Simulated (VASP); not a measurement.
# ZnSe: DFT settings for training a machine-learned force field

ZnSe, F-43m (no. 216), 24 atoms in the cell. PBE, machine-learned force field (training under varied DFT settings); PAW potentials Se, Zn (PBE set).

Atoms in the training cell: 24; Target temperature (K): 700; DFT setting moved: Gamma point alone.

## Input

INCAR.step1:
```
PREC = Normal ; ENCUT = 360
EDIFF = 1E-6 ; ISMEAR = 0
SIGMA = 0.05 ; ALGO = Normal
LREAL = Auto ; LASPH = True
NELM = 80 ; NELMIN = 4
LWAVE = False ; LCHARG = False
GGA = PE ; NCORE = 4
IBRION = 0 ; NSW = 2000
POTIM = 3 ; TEBEG = 350
TEEND = 700 ; ISYM = 0
MDALGO = 3 ; LANGEVIN_GAMMA = 10 10
ISIF = 2 ; RANDOM_SEED = 333033 0 0
ML_LMLFF = True ; ML_MODE = train
NWRITE = 0 ; ML_MCONF = 600
ML_MB = 1200
```

INCAR.step2:
```
ML_LMLFF = True ; ML_MODE = refit
LWAVE = False ; LCHARG = False
```

INCAR.step3:
```
PREC = Normal ; ENCUT = 360
EDIFF = 1E-7 ; ISMEAR = 0
SIGMA = 0.05 ; ALGO = Normal
LREAL = Auto ; LASPH = True
NELM = 80 ; NELMIN = 4
LWAVE = False ; LCHARG = False
GGA = PE ; NCORE = 4
IBRION = 11 ; ISIF = 2
NSW = 5 ; ISYM = 0
```

KPOINTS:
```
k-points
0
Gamma
  1 1 1
```

POSCAR.fr:
```
  0.407942568965    0.367869797659    0.221746696043
  0.351659730917    0.407187979903    0.590373741730
  0.413223088230    0.373681921917    0.904502522068
  0.393691302131    0.867511702868    0.259403432121
  0.327864582052    0.929287080756    0.594939027349
  0.340016975985    0.876267666582    0.951207880321
  0.874187981634    0.331399960734    0.251192770492
  0.858113106335    0.415413407070    0.552573286745
  0.915041552903    0.336605762776    0.895450177527
  0.898600798478    0.840175173965    0.286835371845
  0.803077923341    0.889999873235    0.643878170951
  0.853369966566    0.809840651085    0.972065043628
  0.967041966141    0.976557465641    0.030525608773
  0.013698968603    0.971841795498    0.379568370084
  0.942335372040    0.025846894370    0.715791782942
  0.033691018136    0.424319866631    0.015605824169
  0.025921996904    0.484271157476    0.306034844845
  0.986418331212    0.516298880148    0.658451227916
  0.498265690832    0.997247905844    0.018098989311
  0.541587642013    0.953674706415    0.354331864402
  0.444651302794    0.020280531460    0.712401121153
  0.537444864832    0.514609215137    0.987933223282
  0.482519652608    0.452706699695    0.359398944944
  0.484824862827    0.563463178397    0.646741909712

  0.359857320454    0.387581768795    0.228583216720
  0.393813535571    0.401421296457    0.543546342368
  0.332045592375    0.389778531167    0.897398909563
  0.340461808795    0.906469019568    0.236452323095
  0.345077724974    0.882228816524    0.595973343323
  0.323678423667    0.930108942811    0.881608666385
  0.859506030797    0.351467392018    0.292765570308
  0.889438814707    0.358863203035    0.615913211447
  0.831349745448    0.405064258342    0.951497404955
  0.831519020281    0.802512935885    0.382768119750
  0.841796275799    0.866142138143    0.642322738758
  0.820810785287    0.876907281826    0.013245558488
  0.951748494196    0.038468145248    0.060181828214
  0.034060223008    0.905073759166    0.415657347158
  0.963902013307    0.990482495799    0.747878667079
  0.975411054387    0.500182907035    0.047237417172
  0.005844150906    0.464181531582    0.360660213074
  0.044489738384    0.457516195712    0.708481200120
  0.478208980544    0.023813897920    0.986946125245
  0.507686296894    0.967350146315    0.329762575639
  0.509699372178    0.032493018296    0.629873451421
  0.449741304210    0.536042533805    0.983098992827
  0.485980973913    0.526389759227    0.303575597449
  0.538403045667    0.530486315546    0.646095612160

  0.403187233115    0.210296415257    0.299122481297
  0.364526146073    0.323463850659    0.620165160398
  0.334666214831    0.368465100355    0.926271152842
  0.310352166731    0.749017902110    0.268290725713
  0.369382154897    0.846097259567    0.557342303358
  0.332485360901    0.818622186323    0.924188916141
  0.882224438450    0.326531018431    0.277287010240
  0.875473954646    0.312729235383    0.609206824717
  0.844528060632    0.333573790466    0.946721172203
  0.870661358960    0.772160554423    0.260876546168
  0.847719816157    0.821088387082    0.613233195033
  0.799794082422    0.839481615457    0.972556449568
  0.985976501689    0.980512246985    0.033472089063
  0.933471628197    0.939033469869    0.366176542922
  0.996993842166    0.940070275272    0.708814058081
  0.956288096035    0.492945492823    0.013819589437
  0.036008532197    0.396714944741    0.358704424243
  0.984013443088    0.463526227192    0.681749295112
  0.444533030478    0.968045913660    0.993603862782
  0.503281339315    0.827782369151    0.335236477524
  0.512209482244    0.949451973283    0.650555296144
  0.469016190723    0.419582533689    0.057628286473
  0.490387270217    0.393667771680    0.372096126276
  0.473774765791    0.484199451959    0.671240079681

  0.328119860504    0.340290764198    0.271429920628
  0.387927640548    0.210924229342    0.634255286164
  0.396829442513    0.303905385490    0.964979582034
  0.507946099802    0.697932650705    0.254330231831
  0.322445928505    0.769139433262    0.615161415902
  0.353550409886    0.794498318466    0.969884639870
  0.957930709874    0.236891933892    0.272153230746
  0.888050814611    0.267833470373    0.610193312954
  0.907988653026    0.346699629964    0.937948004521
  0.820651693038    0.835326134979    0.303702028538
  0.838191373648    0.807085128932    0.591252533001
  0.916983523266    0.830675254880    0.929606391827
  0.002082089370    0.969866579246    0.030433376400
  0.090608690589    0.841355406940    0.363337424013
  0.922525305150    0.928058344520    0.708970439199
  0.025561166718    0.452138590526    0.041308950697
  0.944378430502    0.437997112921    0.373132882411
  0.039902490941    0.427369533529    0.681840951622
  0.530503888943    0.925914849092    0.029423924573
  0.460940964501    0.965480166000    0.357356287496
  0.425266197969    0.848328267016    0.741027229130
  0.540494492360    0.432983876194    0.045518948627
  0.540346243566    0.363631105058    0.388047440071
  0.505098128370    0.417282187686    0.711240980032
```

POSCAR.step1:
```
ZnSe
1.0
    0.000000000000      5.667600000000      5.667600000000
    5.667600000000      0.000000000000      5.667600000000
    8.501400000000      8.501400000000      0.000000000000
Se Zn
12 12
Direct
    0.370920023330      0.376450698435      0.243373107492
    0.379368556499      0.371792849380      0.588438793711
    0.377734558204      0.380192032636      0.909304914118
    0.361262211883      0.875681164530      0.261083634988
    0.389615534273      0.862532278986      0.584882036254
    0.377568349969      0.860117167991      0.914363734024
    0.871972098767      0.370476415189      0.248574421111
    0.868616897627      0.375143093289      0.587143495473
    0.868527387831      0.364078758988      0.926838578991
    0.870251045657      0.877915848003      0.246244187107
    0.881734191191      0.867864731729      0.578989898295
    0.868966869126      0.876838865253      0.913292843828
   -0.000206934745      0.002586627022     -0.009426647542
    0.015859801477     -0.008273652251      0.331019685574
    0.006183722921     -0.017847036785      0.664464778086
   -0.010469272792      0.489418777469      0.007287455011
    0.004973708576      0.505210502009      0.328212248230
    0.004343192583      0.484022541452      0.668980054564
    0.504973263885      0.010363717789     -0.009247284036
    0.513261887477     -0.006466245098      0.341654418851
    0.496766242889     -0.003188130841      0.674755759600
    0.505419577330      0.490382341311      0.005917535416
    0.502113029331      0.504336435976      0.331774859089
    0.502408047226      0.500157921742      0.663985983309
```

POSCAR.step2:
```
ZnSe
1.0
    0.0000000000      5.6676000000      5.6676000000
    5.6676000000      0.0000000000      5.6676000000
    8.5014000000      8.5014000000      0.0000000000
Se Zn
12 12
Direct
    0.3750000000      0.3750000000      0.2500000000
    0.3750000000      0.3750000000      0.5833333333
    0.3750000000      0.3750000000      0.9166666667
    0.3750000000      0.8750000000      0.2500000000
    0.3750000000      0.8750000000      0.5833333333
    0.3750000000      0.8750000000      0.9166666667
    0.8750000000      0.3750000000      0.2500000000
    0.8750000000      0.3750000000      0.5833333333
    0.8750000000      0.3750000000      0.9166666667
    0.8750000000      0.8750000000      0.2500000000
    0.8750000000      0.8750000000      0.5833333333
    0.8750000000      0.8750000000      0.9166666667
    0.0000000000      0.0000000000      0.0000000000
    0.0000000000      0.0000000000      0.3333333333
    0.0000000000      0.0000000000      0.6666666667
    0.0000000000      0.5000000000      0.0000000000
    0.0000000000      0.5000000000      0.3333333333
    0.0000000000      0.5000000000      0.6666666667
    0.5000000000      0.0000000000      0.0000000000
    0.5000000000      0.0000000000      0.3333333333
    0.5000000000      0.0000000000      0.6666666667
    0.5000000000      0.5000000000      0.0000000000
    0.5000000000      0.5000000000      0.3333333333
    0.5000000000      0.5000000000      0.6666666667
```

POSCAR.step3:
```
ZnSe
1.0
    0.000000000000      5.667600000000      5.667600000000
    5.667600000000      0.000000000000      5.667600000000
    8.501400000000      8.501400000000      0.000000000000
Se Zn
12 12
Direct
    0.369903541022      0.369689866660      0.246343024568
    0.379377355977      0.367470604690      0.589426009981
    0.379198809919      0.379400377725      0.909875476730
    0.364283200802      0.876172562333      0.262203053837
    0.387811190866      0.861786086268      0.584884758998
    0.374524304608      0.863229204917      0.915400041311
    0.874934844318      0.371397338834      0.250282987038
    0.866966507446      0.375770022263      0.586787196750
    0.873025390403      0.360490176358      0.927520543719
    0.874191612050      0.876481069725      0.244695323358
    0.880114510101      0.871313142049      0.575690410725
    0.870628879021      0.875495295076      0.913076338944
    0.999700228026      0.003233450443      0.992960666550
    0.013145643293      0.998122684681      0.331343578583
    0.007770370595      0.981755450405      0.666852176578
    0.988718380302      0.486766380991      0.009921049008
    0.004680472355      0.504300120080      0.326282796387
    0.999768702978      0.483585558311      0.674345851155
    0.500213070580      0.008417056215      0.993435271440
    0.511687639171      0.994920954108      0.344061826052
    0.496628657084      0.998680902062      0.674877688358
    0.501724173173      0.493879977997      0.006398444685
    0.505179761599      0.502618267529      0.330816727130
    0.500393828288      0.503896611151      0.663923925054
```

Commands (each step's output is kept before the next begins):
```
cat potpaw_PBE.64/Se/POTCAR potpaw_PBE.64/Zn/POTCAR > POTCAR
# POSCAR: the crystal's sites, moved at random by about 0.06 A along each axis
cp INCAR.step1 INCAR
cp POSCAR.step1 POSCAR
mpirun -np 8 vasp_gam > vasp.out
cp ML_ABN ../ML_AB.mesh
cp ML_ABN ML_AB
cp INCAR.step2 INCAR
cp POSCAR.step2 POSCAR
mpirun -np 8 vasp_gam > vasp.out
# POSCAR.fr: 4 further structures after the one in POSCAR, taken evenly from ML_AB
cp INCAR.step3 INCAR
cp POSCAR.step3 POSCAR
mpirun -np 8 vasp_gam < POSCAR.fr > vasp.out
```

## Result

- Force error on the training data (meV/Å): 169.8
- Energy error on the training data (meV/atom): 7.887
- Change of the training forces when computed anew to a tighter threshold (meV/Å): 1.98
- MD steps with a DFT calculation: 75
- MD steps: 2000
- Local reference configurations: 871

The training forces spread by 545 meV/Å.

Limits: Each row's error is against its own DFT data: it shows how smooth they are, not how right; the force error is 31 % of the forces' spread, so the field can't be used.

VASP 6.6.1 took 1042 s on 8 cores (Intel Xeon Platinum 8259CL @ 2.50GHz (Skylake/Cascade Lake)), a shared host.
